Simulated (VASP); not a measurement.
# BePd (Pm-3m) in VASP: single point with r2SCAN

Aim: the single point of BePd with r2SCAN.

Program: VASP 6.6.1. These are calculated values, not measurements. Logs are shortened: lines on timing, memory, paths and dates and some standing lists are left out, and cuts for length are marked.

**1. Starting point**

Symmetry: Pm-3m, No. 221, cubic system. The conventional cell has a = 2.787 Å, b = 2.787 Å, c = 2.787 Å, α = 90.00°, β = 90.00°, γ = 90.00°. Around Be (site symmetry m-3m) lie 8 Pd at 2.41 Å. Pd (site symmetry m-3m) is surrounded by 8 Be at 2.41 Å.

**2. Single point, r2SCAN**

Contents of POSCAR:

```
BePd
1.0
    2.7872530000      0.0000000000      0.0000000000
    0.0000000000      2.7872530000      0.0000000000
    0.0000000000      0.0000000000      2.7872530000
Be Pd
1 1
Direct
    0.0000000000      0.0000000000      0.0000000000
    0.5000000000      0.5000000000      0.5000000000
```

Contents of INCAR.step1:

```
PREC = Accurate ; ENCUT = 520
ISMEAR = -1 ; SIGMA = 0.1
LREAL = F ; LASPH = T
NELM = 100 ; NBANDS = 13
GGA = PE ; ALGO = Normal
EDIFF = 1E-4 ; LWAVE = T
LCHARG = F
```

Contents of INCAR.step2:

```
PREC = Accurate ; ENCUT = 520
EDIFF = 1E-6 ; ISMEAR = -1
SIGMA = 0.1 ; LREAL = F
LASPH = T ; NELM = 100
ALGO = Normal ; ISIF = 2
LWAVE = F ; LCHARG = T
METAGGA = R2SCAN ; LMIXTAU = T
LELF = T ; LVHAR = T
NBANDS = 13 ; ISTART = 1
```

Contents of KPOINTS:

```
Automatic mesh
0
Gamma
  12 12 12
```

Potentials or basis: VASP PAW PBE potentials, release 64 (Be, Pd).

Command:

```sh
> cat potpaw_PBE.64/Be/POTCAR potpaw_PBE.64/Pd/POTCAR > POTCAR
> cp INCAR.step1 INCAR
> mpirun -np 1 vasp_std > vasp.out
> cp INCAR.step2 INCAR
> mpirun -np 1 vasp_std > vasp.out
```

OUTCAR:

```text
PREC = Accurate
   ENCUT = 520
   EDIFF = 1E-6
   ISMEAR = -1
   LREAL = F
   LASPH = T
   NELM = 100
   ISIF = 2
   METAGGA = R2SCAN
   ISTART = 1

 ion  position               nearest neighbor table
   1  0.000  0.000  0.000-   2 2.41   2 2.41   2 2.41   2 2.41   2 2.41   2 2.41   2 2.41   2 2.41

   2  0.500  0.500  0.500-   1 2.41   1 2.41   1 2.41   1 2.41   1 2.41   1 2.41   1 2.41   1 2.41

  LATTYP: Found a simple cubic cell.
 ALAT       =     2.7872530000

  Lattice vectors:

 A1 = (   2.7872530000,   0.0000000000,   0.0000000000)
 A2 = (   0.0000000000,   2.7872530000,   0.0000000000)
 A3 = (   0.0000000000,   0.0000000000,   2.7872530000)

Analysis of symmetry for initial positions (statically):
=====================================================================
 Subroutine PRICEL returns:
 Original cell was already a primitive cell.

 Routine SETGRP: Setting up the symmetry group for a
 simple cubic supercell.

 Subroutine GETGRP returns: Found 48 space group operations
 (whereof 48 operations were pure point group operations)
 out of a pool of 48 trial point group operations.

The static configuration has the point symmetry O_h .

Analysis of symmetry for dynamics (positions and initial velocities):
=====================================================================
 Subroutine PRICEL returns:
 Original cell was already a primitive cell.

 Routine SETGRP: Setting up the symmetry group for a
 simple cubic supercell.

 Subroutine GETGRP returns: Found 48 space group operations
 (whereof 48 operations were pure point group operations)
 out of a pool of 48 trial point group operations.

The dynamic configuration has the point symmetry O_h .

 Subroutine INISYM returns: Found 48 space group operations
 (whereof 48 operations are pure point group operations),
 and found     1 'primitive' translations

----------------------------------------------------------------------------------------

                                     Primitive cell

  volume of cell :      21.6536

  direct lattice vectors                    reciprocal lattice vectors
     2.787253000  0.000000000  0.000000000     0.358776186  0.000000000  0.000000000
     0.000000000  2.787253000  0.000000000     0.000000000  0.358776186  0.000000000
     0.000000000  0.000000000  2.787253000     0.000000000  0.000000000  0.358776186

  length of vectors
     2.787253000  2.787253000  2.787253000     0.358776186  0.358776186  0.358776186

  position of ions in fractional coordinates (direct lattice)
     0.000000000  0.000000000  0.000000000
     0.500000000  0.500000000  0.500000000

  ion indices of the primitive-cell ions
   primitive index   ion index
                 1           1
                 2           2

----------------------------------------------------------------------------------------

 KPOINTS: Automatic mesh

Automatic generation of k-mesh.
 Grid dimensions read from file:
 generate k-points for:   12   12   12

 Generating k-lattice:

  Cartesian coordinates                     Fractional coordinates (reciprocal lattice)
     0.029898015  0.000000000  0.000000000     0.083333333  0.000000000  0.000000000
     0.000000000  0.029898015  0.000000000     0.000000000  0.083333333  0.000000000
     0.000000000  0.000000000  0.029898015     0.000000000  0.000000000  0.083333333

  Length of vectors
     0.029898015  0.029898015  0.029898015

  Shift w.r.t. Gamma in fractional coordinates (k-lattice)
     0.000000000  0.000000000  0.000000000

 Subroutine IBZKPT returns following result:
 ===========================================

 Found     84 irreducible k-points:

 Following reciprocal coordinates:
            Coordinates               Weight
  0.000000  0.000000  0.000000      1.000000
  0.083333  0.000000  0.000000      6.000000
  0.166667  0.000000  0.000000      6.000000
  0.250000  0.000000  0.000000      6.000000
  0.333333  0.000000  0.000000      6.000000
  0.416667  0.000000  0.000000      6.000000
[... 16 lines left out ...]
  0.333333  0.333333  0.000000     12.000000
  0.416667  0.333333  0.000000     24.000000
 [... further k-points ...]
   k-points           NKPTS =     84   k-points in BZ     NKDIM =     84   number of bands    NBANDS=     13
   number of dos      NEDOS =    301   number of ions     NIONS =      2
   total plane-waves  NPLWV =  13824
   dimension x,y,z NGX =    24 NGY =   24 NGZ =   24
   dimension x,y,z NGXF=    48 NGYF=   48 NGZF=   48
   ions per type =               1   1
   NGX,Y,Z   is equivalent  to a cutoff of  14.31, 14.31, 14.31 a.u.
   NGXF,Y,Z  is equivalent  to a cutoff of  28.63, 28.63, 28.63 a.u.
 SYSTEM =  unknown system
   PREC   = accura    normal or accurate (medium, high low for compatibility)
   ISTART =      1    job   : 0-new  1-cont  2-samecut
   ICHARG =      0    charge: 1-file 2-atom 10-const
   ISPIN  =      1    spin polarized calculation?
   LNONCOLLINEAR =      F non collinear calculations
   LSORBIT =      F    spin-orbit coupling
   LASPH  =      T    aspherical Exc in radial PAW
   ENCUT  =  520.0 eV  38.22 Ry    6.18 a.u.   5.18  5.18  5.18*2*pi/ulx,y,z
   NELM   =    100;   NELMIN=  2; NELMDL=  0     # of ELM steps
   EDIFF  = 0.1E-05   stopping-criterion for ELM
   LREAL  =      F    real-space projection
   EDIFFG = 0.1E-04   stopping-criterion for IOM
   NSW    =      0    number of steps for IOM
   IBRION =     -1    ionic relax: 0-MD 1-quasi-New 2-CG
   NFREE  =      0    steps in history (QN), initial steepest desc. (CG)
   ISIF   =      2    stress and relaxation
   ISYM   =      2    0-nonsym 1-usesym 2-fastsym
   POTIM  = 0.5000    time-step for ionic-motion
   TEBEG  =    0.0;   TEEND  =   0.0 temperature during run
   PSTRESS=    0.0 pullay stress
   NELECT =      12.0000    total number of electrons
   NUPDOWN=      -1.0000    fix difference up-down
   EMIN   =  10.00;   EMAX   =-10.00  energy-range for DOS
   EFERMI =   0.00;   METHOD = LEGACY
   ISMEAR =    -1;   SIGMA  =   0.10  broadening in eV -4-tet -1-fermi 0-gaus
   EFERMI_NEDOS =   21; number of points for ismear=-14 and -15
   IALGO  =     38    algorithm
   IMIX   =      4    mixing-type and parameters
     AMIX     =   0.40;   BMIX     =  1.00
     AMIX_MAG =   1.60;   BMIX_MAG =  1.00
  volume/ion in A,a.u.               =      10.83        73.06
  Fermi-wavevector in a.u.,A,eV,Ry     =   1.344700  2.541115 24.602314  1.808219
  Thomas-Fermi vector in A             =   2.472673
   LORBIT       =      0    0 simple, 1 ext, 2 COOP (PROOUT), +10 PAW based schemes
   METAGGA = R2SCAN    functional components
   LHFCALC =     F    Hartree Fock is set to
   AEXX    =    0.0000 exact exchange contribution
   IVDW    =     0    specifies the selected vdW correction
   LEPSILON=     F    determine dielectric tensor
   LRPA    =     F    only Hartree local field effects (RPA)
 non-spin polarized calculation
  energy-cutoff  :      520.00
  volume of cell :       21.65
 maximum number of plane-waves:       624
 NGX is ok and might be reduce to    24
   NGX = 11   NGY = 11   NGZ = 11

 number of electron      12.0000005 magnetization

 Free energy of the ion-electron system (eV)
  ---------------------------------------------------
  ext. energy  EPLUGINS =         0.00000000
  ---------------------------------------------------
  free energy    TOTEN  =       -28.45759226 eV

  energy without entropy =      -28.43337690  energy(sigma->0) =      -28.44548458

 E-fermi :  10.2576     XC(G=0): -13.6184

 val. band max:       10.2551719959   @ k =   0.5000   0.0833   0.0000
 cond. band min:      10.2584801108   @ k =   0.5000   0.0833   0.0833
 fundamental gap:      0.0033081149
 Fermi energy:        10.2576188552

 k-point     1 :       0.0000    0.0000    0.0000
  band No.  band energies     occupation
      1      -0.2251      2.00000
      2       4.1982      2.00000
      3       4.1982      2.00000
      4       7.7116      2.00000
      5       7.7116      2.00000
      6       7.7116      2.00000
      7      16.1734      0.00000
      8      16.1734      0.00000
      9      16.1734      0.00000
     10      25.2310      0.00000
     11      25.2310      0.00000
     12      28.7108      0.00000
     13      31.1694      0.00000

 k-point     2 :       0.0833    0.0000    0.0000
  band No.  band energies     occupation
      1      -0.0806      2.00000
      2       4.2324      2.00000
      3       4.2725      2.00000
      4       7.5691      2.00000
      5       7.5691      2.00000
      6       7.7219      2.00000
      7      15.5956      0.00000
      8      16.4486      0.00000
      9      16.4486      0.00000
     10      24.9886      0.00000
     11      25.7900      0.00000
     12      28.8122      0.00000
     13      31.1726      0.00000

 k-point     3 :       0.1667    0.0000    0.0000
  band No.  band energies     occupation
      1       0.3345      2.00000
      2       4.3277      2.00000
      3       4.4778      2.00000
      4       7.2105      2.00000
      5       7.2105      2.00000
      6       7.7502      2.00000
      7      14.2745      0.00000
      8      17.2062      0.00000
      9      17.2062      0.00000
     10      24.3571      0.00000
     11      26.7053      0.00000
     12      29.3505      0.00000
     13      31.2014      0.00000
[... 305 lines left out ...]
 k-point    23 :       0.3333    0.3333    0.0000
  band No.  band energies     occupation
      1       3.0323      2.00000
      2       4.3563      2.00000
      3       6.2293      2.00000
      4       6.5311      2.00000
      5       6.6545      2.00000
      6       6.8683      2.00000
      7      11.3043      0.00006
      8      16.3253      0.00000
      9      20.1559      0.00000
     10      20.3065      0.00000
     11      26.9743      0.00000
     12      29.0070      0.00000
     13      30.2402      0.00000

 k-point    24 :       0.4167    0.3333    0.0000
  band No.  band energies     occupation
      1       3.1332      2.00000
      2       4.4487      2.00000
      3       6.3955      2.00000
      4       6.5234      2.00000
      5       6.8670      2.00000
      6       7.3077      2.00000
      7      10.4427      0.27153
      8      16.7255      0.00000
      9      18.7962      0.00000
     10      20.3669      0.00000
     11      26.8418      0.00000
     12      28.5506      0.00000
     13      30.5903      0.00000

 [... further k-points ...]

------------------------ aborting loop because EDIFF is reached ----------------------------------------

  FORCE on cell =-STRESS in cart. coord.  units (eV):
  Direction    XX          YY          ZZ          XY          YZ          ZX
  --------------------------------------------------------------------------------------
  -------------------------------------------------------------------------------------
  Total        0.8204496      0.8204496      0.8204496      0.0000000      0.0000000     -0.0000000
  in kB       60.7062344     60.7062344     60.7062344      0.0000000      0.0000000     -0.0000000
  external PRESSURE =      60.7062344 kB  Pullay stress =       0.0000000 kB

 VOLUME and BASIS-vectors are now :
 -----------------------------------------------------------------------------
  energy-cutoff  :      520.00
  volume of cell :       21.65
      direct lattice vectors                 reciprocal lattice vectors
     2.787253000  0.000000000  0.000000000     0.358776186  0.000000000  0.000000000
     0.000000000  2.787253000  0.000000000     0.000000000  0.358776186  0.000000000
     0.000000000  0.000000000  2.787253000     0.000000000  0.000000000  0.358776186

 POSITION                                       TOTAL-FORCE (eV/Angst)
 -----------------------------------------------------------------------------------
      0.00000      0.00000      0.00000         0.000000      0.000000      0.000000
      1.39363      1.39363      1.39363         0.000000      0.000000      0.000000
 -----------------------------------------------------------------------------------
    total drift:                                0.000000     -0.000000     -0.000000

  FREE ENERGIE OF THE ION-ELECTRON SYSTEM (eV)
  ---------------------------------------------------
  free  energy   TOTEN  =       -28.4575922629 eV

  energy  without entropy=      -28.4333769005  energy(sigma->0) =      -28.44548458
```

Run time: 36 s. Hardware: 1 thread of Intel Xeon Platinum 8559C (Emerald Rapids), shared host; peak memory 0.16 GiB.

Results:

* Free energy: -28.4576 eV
* Pressure: 6.1 GPa
* Band gap on the k mesh: none (metal or under the smearing width)

Levels at points of the mesh, in eV from the Fermi level:
| k point | band 4 | band 5 | band 6 | band 7 | band 8 | band 9 |
| --- | --- | --- | --- | --- | --- | --- |
| (0.00, 0.00, 0.00) | -2.55 | -2.55 | -2.55 | 5.92 | 5.92 | 5.92 |
| (0.50, 0.00, 0.00) | -4.22 | -4.22 | -2.39 | 0.01 | 11.26 | 11.26 |
| (0.50, 0.50, 0.00) | -3.65 | -2.06 | -2.06 | -1.39 | 5.98 | 6.53 |
| (0.50, 0.50, 0.50) | -1.31 | -1.31 | 5.25 | 5.99 | 5.99 | 5.99 |

Caveat: the PAW data sets were made with another functional, which shifts forces and pressure a little.
